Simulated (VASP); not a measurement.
# LaCo2B2 (I4/mmm) in VASP: single point with PBEsol

Aim: the single point of LaCo2B2 with PBEsol.

Everything below comes from runs of VASP 6.6.1. Logs are shortened: lines on timing, memory, paths and dates and some standing lists are left out, and cuts for length are marked.

## Step 1: The cell of the first run

Symmetry: I4/mmm, No. 139, tetragonal system. Conventional cell: a = 3.562 Å, b = 3.562 Å, c = 10.119 Å, α = 90.00°, β = 90.00°, γ = 90.00°. Within 4.0 Å of La (site symmetry 4/mmm) lie 10 B at 3.03 to 3.38 Å and 8 Co at 3.09 Å and 4 La at 3.56 Å. Within 2.6 Å of Co (site symmetry -4m2) lie 4 B at 1.97 Å and 4 Co at 2.52 Å. Within 2.6 Å of B (site symmetry 4mm) lie 4 Co at 1.97 Å.

## Step 2: Single point, PBEsol

INCAR

```
SYSTEM = LaCo2B2
  PREC = Accurate
  ENCUT = 600
  EDIFF = 1E-6
  ISMEAR = 0
  SIGMA = 0.1
  LREAL = .FALSE.
  LASPH = .TRUE.
  NELM = 200
  ALGO = Normal
  ISIF = 2
  LWAVE = .FALSE.
  LCHARG = .FALSE.
  GGA = PS
  NBANDS = 26
  GGA_COMPAT = .FALSE.
  LMAXMIX = 6
```

KPOINTS

```
Automatic mesh
0
G
  8 8 8
  0 0 0
```

POSCAR

```
LaCo2B2
1.0
   -1.7810280949      1.7810280949      5.0595915571
    1.7810280949     -1.7810280949      5.0595915571
    1.7810280949      1.7810280949     -5.0595915571
La Co B
1 2 2
Direct
    0.0000000000      0.0000000000      0.0000000000
    0.7500000000      0.2500000000      0.5000000000
    0.2500000000      0.7500000000      0.5000000000
    0.3336144570      0.3336144570      0.0000000000
    0.6663855430      0.6663855430      0.0000000000
```

Potentials or basis: VASP PAW PBE potentials, release 64 (La, Co, B).

The run is started by

```console
> cat potpaw_PBE.64/La/POTCAR potpaw_PBE.64/Co/POTCAR potpaw_PBE.64/B/POTCAR > POTCAR
> mpirun -np 1 vasp_std > vasp.out
```

OUTCAR:

```text
SYSTEM = LaCo2B2
   PREC = Accurate
   ENCUT = 600
   EDIFF = 1E-6
   ISMEAR = 0
   LREAL = .FALSE.
   LASPH = .TRUE.
   NELM = 200
   ISIF = 2
   GGA = PS

 ion  position               nearest neighbor table
   1  0.000  0.000  0.000-   2 3.09   3 3.09   2 3.09   3 3.09   2 3.09   3 3.09   2 3.09   3 3.09

   2  0.750  0.250  0.500-   4 1.97   5 1.97   4 1.97   5 1.97   3 2.52   3 2.52   3 2.52   3 2.52
                             1 3.09   1 3.09   1 3.09   1 3.09
   3  0.250  0.750  0.500-   4 1.97   5 1.97   4 1.97   5 1.97   2 2.52   2 2.52   2 2.52   2 2.52
                             1 3.09   1 3.09   1 3.09   1 3.09
   4  0.334  0.334  0.000-   2 1.97   3 1.97   3 1.97   2 1.97
   5  0.666  0.666  0.000-   3 1.97   2 1.97   2 1.97   3 1.97

  LATTYP: Found a body centered tetragonal cell.
 ALAT       =     3.5620561898
 C/A-ratio  =     2.8408263584

  Lattice vectors:

 A1 = (  -1.7810280949,   1.7810280949,   5.0595915571)
 A2 = (   1.7810280949,  -1.7810280949,   5.0595915571)
 A3 = (   1.7810280949,   1.7810280949,  -5.0595915571)

Analysis of symmetry for initial positions (statically):
=====================================================================
 Subroutine PRICEL returns:
 Original cell was already a primitive cell.

 Routine SETGRP: Setting up the symmetry group for a
 body centered tetragonal supercell.

 Subroutine GETGRP returns: Found 16 space group operations
 (whereof 16 operations were pure point group operations)
 out of a pool of 16 trial point group operations.

The static configuration has the point symmetry D_4h.

Analysis of symmetry for dynamics (positions and initial velocities):
=====================================================================
 Subroutine PRICEL returns:
 Original cell was already a primitive cell.

 Routine SETGRP: Setting up the symmetry group for a
 body centered tetragonal supercell.

 Subroutine GETGRP returns: Found 16 space group operations
 (whereof 16 operations were pure point group operations)
 out of a pool of 16 trial point group operations.

The dynamic configuration has the point symmetry D_4h.

 Subroutine INISYM returns: Found 16 space group operations
 (whereof 16 operations are pure point group operations),
 and found     1 'primitive' translations

----------------------------------------------------------------------------------------

                                     Primitive cell

  volume of cell :      64.1973

  direct lattice vectors                    reciprocal lattice vectors
    -1.781028095  1.781028095  5.059591557     0.000000000  0.280736728  0.098822206
[... 97 lines left out ...]
   NFREE  =      0    steps in history (QN), initial steepest desc. (CG)
   ISIF   =      2    stress and relaxation
   ISYM   =      2    0-nonsym 1-usesym 2-fastsym
   POTIM  = 0.5000    time-step for ionic-motion
   TEBEG  =    0.0;   TEEND  =   0.0 temperature during run
   PSTRESS=    0.0 pullay stress
   NELECT =      35.0000    total number of electrons
   NUPDOWN=      -1.0000    fix difference up-down
   EMIN   =  10.00;   EMAX   =-10.00  energy-range for DOS
   EFERMI =   0.00;   METHOD = LEGACY
   ISMEAR =     0;   SIGMA  =   0.10  broadening in eV -4-tet -1-fermi 0-gaus
   EFERMI_NEDOS =   21; number of points for ismear=-14 and -15
   IALGO  =     38    algorithm
   IMIX   =      4    mixing-type and parameters
     AMIX     =   0.40;   BMIX     =  1.00
     AMIX_MAG =   1.60;   BMIX_MAG =  1.00
  volume/ion in A,a.u.               =      12.84        86.64
  Fermi-wavevector in a.u.,A,eV,Ry     =   1.337391  2.527303 24.335594  1.788616
  Thomas-Fermi vector in A             =   2.465944
   LORBIT       =      0    0 simple, 1 ext, 2 COOP (PROOUT), +10 PAW based schemes
   GGA     = PS    functional components
   LHFCALC =     F    Hartree Fock is set to
   AEXX    =    0.0000 exact exchange contribution
   IVDW    =     0    specifies the selected vdW correction
   LEPSILON=     F    determine dielectric tensor
   LRPA    =     F    only Hartree local field effects (RPA)
 non-spin polarized calculation
 Gauss-broadening in eV      SIGMA  =   0.10
  energy-cutoff  :      600.00
  volume of cell :       64.20
 maximum number of plane-waves:      2166
 NGX is ok and might be reduce to    48
   NGX = 23   NGY = 23   NGZ = 23

 number of electron      34.9999997 magnetization

 Free energy of the ion-electron system (eV)
  ---------------------------------------------------
  ext. energy  EPLUGINS =         0.00000000
  ---------------------------------------------------
  free energy    TOTEN  =       -37.48840374 eV

  energy without entropy =      -37.47978257  energy(sigma->0) =      -37.48409315

 E-fermi :   9.2744     XC(G=0): -11.9933

 val. band max:        9.2734719170   @ k =   0.5000   0.5000   0.1250
 cond. band min:       9.3422347197   @ k =   0.2500  -0.0000   0.0000
 fundamental gap:      0.0687628027
 Fermi energy:         9.2744397912

 k-point     1 :       0.0000    0.0000    0.0000
  band No.  band energies     occupation
      1     -22.8006      2.00000
      2      -6.7201      2.00000
      3      -6.0665      2.00000
      4      -6.0665      2.00000
      5      -0.7916      2.00000
      6       2.5628      2.00000
[... 685 lines left out ...]
     25      12.3411      0.00000
     26      12.4774      0.00000

 [... further k-points ...]

------------------------ aborting loop because EDIFF is reached ----------------------------------------

  FORCE on cell =-STRESS in cart. coord.  units (eV):
  Direction    XX          YY          ZZ          XY          YZ          ZX
  --------------------------------------------------------------------------------------
  -------------------------------------------------------------------------------------
  Total       -0.2387323     -0.2387323     -0.0599060      0.0000000      0.0000000      0.0000000
  in kB       -5.9580576     -5.9580576     -1.4950784      0.0000000      0.0000000      0.0000000
  external PRESSURE =      -4.4703978 kB  Pullay stress =       0.0000000 kB

 VOLUME and BASIS-vectors are now :
 -----------------------------------------------------------------------------
  energy-cutoff  :      600.00
  volume of cell :       64.20
      direct lattice vectors                 reciprocal lattice vectors
    -1.781028095  1.781028095  5.059591557     0.000000000  0.280736728  0.098822206
     1.781028095 -1.781028095  5.059591557     0.280736728  0.000000000  0.098822206
     1.781028095  1.781028095 -5.059591557     0.280736728  0.280736728  0.000000000

 POSITION                                       TOTAL-FORCE (eV/Angst)
 -----------------------------------------------------------------------------------
      0.00000      0.00000      0.00000        -0.000000     -0.000000      0.000000
      0.00000      1.78103      2.52980        -0.000000     -0.000000      0.000000
      1.78103      0.00000      2.52980        -0.000000     -0.000000      0.000000
      0.00000      0.00000      3.37591         0.000000      0.000000      0.043030
      0.00000      0.00000      6.74328         0.000000      0.000000     -0.043030
 -----------------------------------------------------------------------------------
    total drift:                                0.000000     -0.000000      0.000000

  FREE ENERGIE OF THE ION-ELECTRON SYSTEM (eV)
  ---------------------------------------------------
  free  energy   TOTEN  =       -37.4884037401 eV

  energy  without entropy=      -37.4797825698  energy(sigma->0) =      -37.48409315
```

Wall time 10 min (1 thread of AMD EPYC 7R43 (Zen 3), shared host); peak memory 0.39 GiB.

What came out:

* Free energy: -37.4884 eV
* Pressure: -0.4 GPa
* Largest force: 0.043 eV/Å
* Band gap on the k mesh: zero (an odd number of electrons rules out a gap without spin polarisation)

Forces in eV/Å, atoms in the order of the input:
```
La   0.000  0.000  0.000
Co   0.000  0.000  0.000
Co   0.000  0.000  0.000
B    0.000  0.000  0.043
B    0.000  0.000 -0.043
```

Caveat: the PAW data sets were made with another functional, which shifts forces and pressure a little; spin-orbit coupling is left out, which moves the levels of the heavy elements; the run has no spin polarisation. Spin polarisation is off, so any magnetic state and its effect on volume and gap are missing.

The gap in the log of VASP goes by the Fermi energy; the results here count the filled bands.